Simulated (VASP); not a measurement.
# KLuS2 (R-3m) in VASP: a series of runs, part 2 of 2

VASP 6.6.1. The steps go on from the part before.

**4. Electric field gradients, LDA**

This run uses another cell than the first one, of 24.61 Å³/atom.

INCAR

```
SYSTEM = KLuS2
ALGO = Normal ; EDIFF = 1E-8
ENCUT = 520 ; GGA = CA
ISIF = 2 ; ISMEAR = -1
LASPH = .True. ; LCHARG = .False.
LEFG = .True. ; LREAL = .False.
LWAVE = .False. ; NBANDS = 31
NELM = 80 ; PREC = Accurate
SIGMA = 0.01
```

KPOINTS

```
k-points
0
Gamma
  7 7 7
  0 0 0
```

POSCAR

```
KLuS2
1.0
    1.9745012299      1.1399788166      7.2903300000
   -1.9745012299      1.1399788166      7.2903300000
    0.0000000000     -2.2799576331      7.2903300000
K Lu S
1 1 2
Direct
    0.0000000000      0.0000000000      0.0000000000
    0.5000000000      0.5000000000      0.5000000000
    0.2336900000      0.2336900000      0.2336900000
    0.7663100000      0.7663100000      0.7663100000
```

Potentials or basis: VASP PAW PBE potentials, release 64 (K_sv, Lu, S).

Command:

```bash
> cat potpaw_PBE.64/K_sv/POTCAR potpaw_PBE.64/Lu/POTCAR potpaw_PBE.64/S/POTCAR > POTCAR
> mpirun -np 1 vasp_std > vasp.out
```

OUTCAR:

```text
SYSTEM = KLuS2
   EDIFF = 1E-8
   ENCUT = 520
   GGA = CA
   ISIF = 2
   ISMEAR = -1
   LASPH = .True.
   LREAL = .False.
   NELM = 80
   PREC = Accurate

 ion  position               nearest neighbor table
   1  0.000  0.000  0.000-   4 3.15   3 3.15   4 3.15   4 3.15   3 3.15   3 3.15
   2  0.500  0.500  0.500-   3 2.71   4 2.71   3 2.71   3 2.71   4 2.71   4 2.71
   3  0.234  0.234  0.234-   2 2.71   2 2.71   2 2.71   1 3.15   1 3.15   1 3.15
   4  0.766  0.766  0.766-   2 2.71   2 2.71   2 2.71   1 3.15   1 3.15   1 3.15

  LATTYP: Found a trigonal (rhomboedric) cell.
 ALAT       =     7.6385285440
 COS(alpha) =     0.8663634051

  Lattice vectors:

 A1 = (   1.9745012299,   1.1399788166,   7.2903300000)
 A2 = (  -1.9745012299,   1.1399788166,   7.2903300000)
 A3 = (   0.0000000000,  -2.2799576331,   7.2903300000)

Analysis of symmetry for initial positions (statically):
=====================================================================
 Subroutine PRICEL returns:
 Original cell was already a primitive cell.

 Routine SETGRP: Setting up the symmetry group for a
 trigonal (rhombohedral) supercell.

 Subroutine GETGRP returns: Found 12 space group operations
 (whereof 12 operations were pure point group operations)
 out of a pool of 12 trial point group operations.

The static configuration has the point symmetry D_3d.

Analysis of symmetry for dynamics (positions and initial velocities):
=====================================================================
 Subroutine PRICEL returns:
 Original cell was already a primitive cell.

 Routine SETGRP: Setting up the symmetry group for a
 trigonal (rhombohedral) supercell.

 Subroutine GETGRP returns: Found 12 space group operations
 (whereof 12 operations were pure point group operations)
 out of a pool of 12 trial point group operations.

The dynamic configuration has the point symmetry D_3d.

 Subroutine INISYM returns: Found 12 space group operations
 (whereof 12 operations are pure point group operations),
 and found     1 'primitive' translations

----------------------------------------------------------------------------------------

                                     Primitive cell

  volume of cell :      98.4584

  direct lattice vectors                    reciprocal lattice vectors
     1.974501230  1.139978817  7.290330000     0.253228508  0.146201547  0.045722667
    -1.974501230  1.139978817  7.290330000    -0.253228508  0.146201547  0.045722667
     0.000000000 -2.279957633  7.290330000     0.000000000 -0.292403094  0.045722667

  length of vectors
     7.638528544  7.638528544  7.638528544     0.295956301  0.295956301  0.295956301

  position of ions in fractional coordinates (direct lattice)
     0.000000000  0.000000000  0.000000000
     0.500000000  0.500000000  0.500000000
     0.233690000  0.233690000  0.233690000
[... 90 lines left out ...]
   PSTRESS=    0.0 pullay stress
   NELECT =      46.0000    total number of electrons
   NUPDOWN=      -1.0000    fix difference up-down
   EMIN   =  10.00;   EMAX   =-10.00  energy-range for DOS
   EFERMI =   0.00;   METHOD = LEGACY
   ISMEAR =    -1;   SIGMA  =   0.01  broadening in eV -4-tet -1-fermi 0-gaus
   EFERMI_NEDOS =   21; number of points for ismear=-14 and -15
   IALGO  =     38    algorithm
   IMIX   =      4    mixing-type and parameters
     AMIX     =   0.40;   BMIX     =  1.00
     AMIX_MAG =   1.60;   BMIX_MAG =  1.00
  volume/ion in A,a.u.               =      24.61       166.11
  Fermi-wavevector in a.u.,A,eV,Ry     =   1.270311  2.400539 21.955570  1.613689
  Thomas-Fermi vector in A             =   2.403305
   LORBIT       =      0    0 simple, 1 ext, 2 COOP (PROOUT), +10 PAW based schemes
   GGA     = CA    functional components
   LHFCALC =     F    Hartree Fock is set to
   AEXX    =    0.0000 exact exchange contribution
   IVDW    =     0    specifies the selected vdW correction
   LEPSILON=     F    determine dielectric tensor
   LRPA    =     F    only Hartree local field effects (RPA)
 non-spin polarized calculation
  energy-cutoff  :      520.00
  volume of cell :       98.46
 maximum number of plane-waves:      2676
 NGX is ok and might be reduce to    60
   NGX = 29   NGY = 29   NGZ = 29

 number of electron      46.0000005 magnetization

 Free energy of the ion-electron system (eV)
  ---------------------------------------------------
  ext. energy  EPLUGINS =         0.00000000
  ---------------------------------------------------
  free energy    TOTEN  =       -23.43113458 eV

  energy without entropy =      -23.43113458  energy(sigma->0) =      -23.43113458

 E-fermi :   1.8043     XC(G=0):  -9.7492

 val. band max:        1.5324312715   @ k =   0.0000   0.0000   0.0000
 cond. band min:       3.6388494780   @ k =  -0.4286  -0.4286   0.1429
 fundamental gap:      2.1064182066
 Fermi energy:         1.8043072686

 k-point     1 :       0.0000    0.0000    0.0000
  band No.  band energies     occupation
      1     -53.2431      2.00000
      2     -27.1872      2.00000
      3     -24.1674      2.00000
      4     -24.0623      2.00000
      5     -24.0623      2.00000
      6     -11.1667      2.00000
[... 805 lines left out ...]
     30       7.9602      0.00000
     31       8.5333      0.00000

 [... further k-points ...]

------------------------ aborting loop because EDIFF is reached ----------------------------------------

  FORCE on cell =-STRESS in cart. coord.  units (eV):
  Direction    XX          YY          ZZ          XY          YZ          ZX
  --------------------------------------------------------------------------------------
  -------------------------------------------------------------------------------------
  Total       -2.1803696     -2.1803696     -2.1906508      0.0000000     -0.0000000      0.0000000
  in kB      -35.4803645    -35.4803645    -35.6476664      0.0000000     -0.0000000      0.0000000
  external PRESSURE =     -35.5361318 kB  Pullay stress =       0.0000000 kB

 VOLUME and BASIS-vectors are now :
 -----------------------------------------------------------------------------
  energy-cutoff  :      520.00
  volume of cell :       98.46
      direct lattice vectors                 reciprocal lattice vectors
     1.974501230  1.139978817  7.290330000     0.253228508  0.146201547  0.045722667
    -1.974501230  1.139978817  7.290330000    -0.253228508  0.146201547  0.045722667
     0.000000000 -2.279957633  7.290330000     0.000000000 -0.292403094  0.045722667

 POSITION                                       TOTAL-FORCE (eV/Angst)
 -----------------------------------------------------------------------------------
      0.00000      0.00000      0.00000        -0.000000      0.000000      0.000000
      0.00000      0.00000     10.93549         0.000000     -0.000000     -0.000000
      0.00000      0.00000      5.11103        -0.000000     -0.000000     -0.254653
      0.00000      0.00000     16.75996        -0.000000      0.000000      0.254653
 -----------------------------------------------------------------------------------
    total drift:                                0.000000      0.000000     -0.000000

  FREE ENERGIE OF THE ION-ELECTRON SYSTEM (eV)
  ---------------------------------------------------
  free  energy   TOTEN  =       -23.4311345796 eV

  energy  without entropy=      -23.4311345796  energy(sigma->0) =      -23.43113458

 Electric field gradients (V/A^2)
---------------------------------------------------------------------
 ion       V_xx      V_yy      V_zz      V_xy      V_xz      V_yz
---------------------------------------------------------------------
   1       9.652     9.652   -19.304     0.000    -0.000    -0.000
   2     -13.922   -13.922    27.844    -0.000     0.000    -0.000
   3       0.873     0.873    -1.746     0.000     0.000    -0.000
   4       0.873     0.873    -1.746    -0.000    -0.000    -0.000
---------------------------------------------------------------------

 Electric field gradients after diagonalization (V/A^2)
 (convention: |V_zz| > |V_xx| > |V_yy|)
----------------------------------------------------------------------
 ion       V_xx      V_yy      V_zz     asymmetry (V_yy - V_xx)/ V_zz
----------------------------------------------------------------------
   1       9.652     9.652   -19.304       0.000
   2     -13.922   -13.922    27.844       0.000
   3       0.873     0.873    -1.746       0.000
   4       0.873     0.873    -1.746       0.000
----------------------------------------------------------------------

           NMR quadrupolar parameters

 Cq : quadrupolar parameter    Cq=e*Q*V_zz/h
 eta: asymmetry parameters     (V_yy - V_xx)/ V_zz
 Q  : nuclear electric quadrupole moment in mb (millibarn)
----------------------------------------------------------------------
 ion       Cq(MHz)       eta       Q (mb)
----------------------------------------------------------------------
   1      -0.047       0.000       1.000
   2       0.067       0.000       1.000
   3      -0.004       0.000       1.000
   4      -0.004       0.000       1.000
----------------------------------------------------------------------
```

stdout:

```text
POSCAR found type information on POSCAR K LuS
 POSCAR found :  3 types and       4 ions
 scaLAPACK will be used
 -----------------------------------------------------------------------------
|                                                                             |
|                                                                             |
|     You enforced a specific xc type in the INCAR file but a different       |
|     I HOPE YOU KNOW WHAT YOU ARE DOING!                                     |
|                                                                             |
 -----------------------------------------------------------------------------

 LDA part: xc-table for (Slater(with rela. corr.)+CA(PZ))
 , standard interpolation
 POSCAR, INCAR and KPOINTS ok, starting setup
 FFT: planning ... GRIDC
 FFT: planning ... GRID_SOFT
 FFT: planning ... GRID
 WAVECAR not read
 entering main loop
ion   1

ion   2

ion   3

ion   4
```

Wall time 11 min (1 thread of AMD EPYC 7R13 (Zen 3), shared host); peak memory 0.42 GiB.

Results:

* Free energy: -23.4311 eV
* Pressure: -3.6 GPa
* Largest force: 0.255 eV/Å
* Band gap on the k mesh: 2.11 eV (least direct gap 2.93 eV)
* Largest electric field gradient by atom: K -19.3; Lu +27.8; S -1.7 V/Å²

Forces on the atoms (eV/Å):
```
K    0.000  0.000  0.000
Lu   0.000  0.000  0.000
S    0.000  0.000 -0.255
S    0.000  0.000  0.255
```

Levels at points of the mesh, in eV from the valence-band top:
```csv
k point,band 20,band 21,band 22,band 23,band 24,band 25,band 26,band 27
"(0.00, 0.00, 0.00)",-1.75,-0.34,0.00,0.00,3.28,3.51,3.51,3.53
```

Electric field gradients, principal values (V/Å²):
```tsv
atom	least	middle	greatest (by size)
1 K	9.652	9.652	-19.304
2 Lu	-13.922	-13.922	27.844
3 S	0.873	0.873	-1.746
4 S	0.873	0.873	-1.746
```

Caveat: the cell stands under tension; without QUAD_EFG the Cq values of the log hold for a quadrupole moment of 1 mb, not for the nuclei; the PAW data sets were made with another functional, which shifts forces and pressure a little; spin-orbit coupling is left out, which moves the levels of the heavy elements; an odd mesh through Γ misses points on the zone boundary, where band edges can lie.

**5. Electric field gradients, LDA**

This run uses another cell than the first one, of 24.61 Å³/atom.

INCAR

```
PREC = Accurate ; ENCUT = 520
EDIFF = 1E-8 ; ISMEAR = -1
SIGMA = 0.01 ; LREAL = F
LASPH = T ; NELM = 80
ALGO = Normal ; ISIF = 2
LWAVE = F ; LCHARG = F
GGA = CA ; LEFG = T
NBANDS = 31
```

KPOINTS

```
regular mesh
0
Gamma
  7 7 7
```

POSCAR is that of step 4.

Potentials or basis: VASP PAW PBE potentials, release 64 (K_sv, Lu, S).

Command:

```bash
> cat potpaw_PBE.64/K_sv/POTCAR potpaw_PBE.64/Lu/POTCAR potpaw_PBE.64/S/POTCAR > POTCAR
> mpirun -np 1 vasp_std > vasp.out
```

OUTCAR:

```text
PREC = Accurate
   ENCUT = 520
   EDIFF = 1E-8
   ISMEAR = -1
   LREAL = F
   LASPH = T
   NELM = 80
   ISIF = 2
   GGA = CA

 ion  position               nearest neighbor table
   1  0.000  0.000  0.000-   4 3.15   3 3.15   4 3.15   4 3.15   3 3.15   3 3.15
   2  0.500  0.500  0.500-   3 2.71   4 2.71   3 2.71   3 2.71   4 2.71   4 2.71
   3  0.234  0.234  0.234-   2 2.71   2 2.71   2 2.71   1 3.15   1 3.15   1 3.15
   4  0.766  0.766  0.766-   2 2.71   2 2.71   2 2.71   1 3.15   1 3.15   1 3.15

  LATTYP: Found a trigonal (rhomboedric) cell.
 ALAT       =     7.6385285440
 COS(alpha) =     0.8663634051

  Lattice vectors:

 A1 = (   1.9745012299,   1.1399788166,   7.2903300000)
 A2 = (  -1.9745012299,   1.1399788166,   7.2903300000)
 A3 = (   0.0000000000,  -2.2799576331,   7.2903300000)

Analysis of symmetry for initial positions (statically):
=====================================================================
[... 1022 lines left out ...]
      0.00000      0.00000      0.00000        -0.000000      0.000000      0.000000
      0.00000      0.00000     10.93549         0.000000     -0.000000     -0.000000
      0.00000      0.00000      5.11103        -0.000000     -0.000000     -0.254653
      0.00000      0.00000     16.75996        -0.000000      0.000000      0.254653
 -----------------------------------------------------------------------------------
    total drift:                                0.000000      0.000000     -0.000000

  FREE ENERGIE OF THE ION-ELECTRON SYSTEM (eV)
  ---------------------------------------------------
  free  energy   TOTEN  =       -23.4311345796 eV

  energy  without entropy=      -23.4311345796  energy(sigma->0) =      -23.43113458

 Electric field gradients (V/A^2)
---------------------------------------------------------------------
 ion       V_xx      V_yy      V_zz      V_xy      V_xz      V_yz
---------------------------------------------------------------------
   1       9.652     9.652   -19.304     0.000    -0.000    -0.000
   2     -13.922   -13.922    27.844    -0.000     0.000    -0.000
   3       0.873     0.873    -1.746     0.000     0.000    -0.000
   4       0.873     0.873    -1.746    -0.000    -0.000    -0.000
---------------------------------------------------------------------

 Electric field gradients after diagonalization (V/A^2)
 (convention: |V_zz| > |V_xx| > |V_yy|)
----------------------------------------------------------------------
 ion       V_xx      V_yy      V_zz     asymmetry (V_yy - V_xx)/ V_zz
----------------------------------------------------------------------
   1       9.652     9.652   -19.304       0.000
   2     -13.922   -13.922    27.844       0.000
   3       0.873     0.873    -1.746       0.000
   4       0.873     0.873    -1.746       0.000
----------------------------------------------------------------------

           NMR quadrupolar parameters

 Cq : quadrupolar parameter    Cq=e*Q*V_zz/h
 eta: asymmetry parameters     (V_yy - V_xx)/ V_zz
 Q  : nuclear electric quadrupole moment in mb (millibarn)
----------------------------------------------------------------------
 ion       Cq(MHz)       eta       Q (mb)
----------------------------------------------------------------------
   1      -0.047       0.000       1.000
   2       0.067       0.000       1.000
   3      -0.004       0.000       1.000
   4      -0.004       0.000       1.000
----------------------------------------------------------------------
```

OSZICAR:

```text
N       E                     dE             d eps       ncg     rms          rms(c)
DAV:   1     0.324602323197E+03    0.32460E+03   -0.19389E+04  3988   0.392E+03
DAV:   2     0.164638269277E+02   -0.30814E+03   -0.29125E+03  3326   0.620E+02
DAV:   3    -0.214422911554E+02   -0.37906E+02   -0.37232E+02  3744   0.122E+02
DAV:   4    -0.244514024878E+02   -0.30091E+01   -0.29910E+01  4616   0.326E+01
DAV:   5    -0.245471190977E+02   -0.95717E-01   -0.95619E-01  3972   0.432E+00    0.847E+00
DAV:   6    -0.234285655246E+02    0.11186E+01   -0.17245E+00  4398   0.711E+01    0.525E+00
DAV:   7    -0.234667893477E+02   -0.38224E-01   -0.26806E+00  3759   0.748E+00    0.342E+00
DAV:   8    -0.234327558523E+02    0.34033E-01   -0.30377E-01  3875   0.595E+00    0.152E+00
DAV:   9    -0.234307059900E+02    0.20499E-02   -0.22436E-02  3864   0.194E+00    0.198E-01
DAV:  10    -0.234310484674E+02   -0.34248E-03   -0.31796E-03  4202   0.308E-01    0.137E-01
DAV:  11    -0.234311204309E+02   -0.71964E-04   -0.24695E-04  4160   0.127E-01    0.472E-02
DAV:  12    -0.234311329219E+02   -0.12491E-04   -0.56222E-05  4315   0.768E-02    0.128E-02
DAV:  13    -0.234311342829E+02   -0.13610E-05   -0.12964E-05  4137   0.267E-02    0.491E-03
DAV:  14    -0.234311345370E+02   -0.25408E-06   -0.11742E-06  3667   0.649E-03    0.162E-03
DAV:  15    -0.234311345693E+02   -0.32303E-07   -0.18752E-07  4066   0.364E-03    0.893E-04
DAV:  16    -0.234311345808E+02   -0.11500E-07   -0.55773E-08  3332   0.162E-03    0.440E-04
DAV:  17    -0.234311345796E+02    0.11496E-08   -0.41970E-09  2211   0.792E-04
   1 F= -.23431135E+02 E0= -.23431135E+02  d E =-.631564E-14
```

stdout:

```text
POSCAR found type information on POSCAR K LuS
 POSCAR found :  3 types and       4 ions
 scaLAPACK will be used
 -----------------------------------------------------------------------------
|                                                                             |
|                                                                             |
|     You enforced a specific xc type in the INCAR file but a different       |
|     I HOPE YOU KNOW WHAT YOU ARE DOING!                                     |
|                                                                             |
 -----------------------------------------------------------------------------

 LDA part: xc-table for (Slater(with rela. corr.)+CA(PZ))
 , standard interpolation
 POSCAR, INCAR and KPOINTS ok, starting setup
 FFT: planning ... GRIDC
 FFT: planning ... GRID_SOFT
 FFT: planning ... GRID
 WAVECAR not read
 entering main loop
ion   1

ion   2

ion   3

ion   4
```

Wall time 12 min (1 thread of AMD EPYC 7R13 (Zen 3), shared host); peak memory 0.42 GiB.

Results:

```yaml
Free_energy: -23.4311 eV
Pressure: -3.6 GPa
Largest_force: 0.255 eV/Å
Band_gap_on_the_k_mesh: 2.11 eV (least direct gap 2.93 eV)
Largest_electric_field_gradient_by_atom: K -19.3; Lu +27.8; S -1.7 V/Å²
```

Forces on the atoms (eV/Å):
```
K    0.000  0.000  0.000
Lu   0.000  0.000  0.000
S    0.000  0.000 -0.255
S    0.000  0.000  0.255
```

Levels at points of the mesh, in eV from the valence-band top:
```
           k point  band 19  band 20  band 21  band 22  band 23  band 24  band 25  band 26  band 27  band 28
(0.00, 0.00, 0.00)    -1.75    -1.75    -0.34     0.00     0.00     3.28     3.51     3.51     3.53     5.40
```

Electric field gradients, principal values (V/Å²):
```csv
atom,least,middle,greatest (by size)
1 K,9.652,9.652,-19.304
2 Lu,-13.922,-13.922,27.844
3 S,0.873,0.873,-1.746
4 S,0.873,0.873,-1.746
```

Caveat: the cell stands under tension; without QUAD_EFG the Cq values of the log hold for a quadrupole moment of 1 mb, not for the nuclei; the PAW data sets were made with another functional, which shifts forces and pressure a little; spin-orbit coupling is left out, which moves the levels of the heavy elements; an odd mesh through Γ misses points on the zone boundary, where band edges can lie.
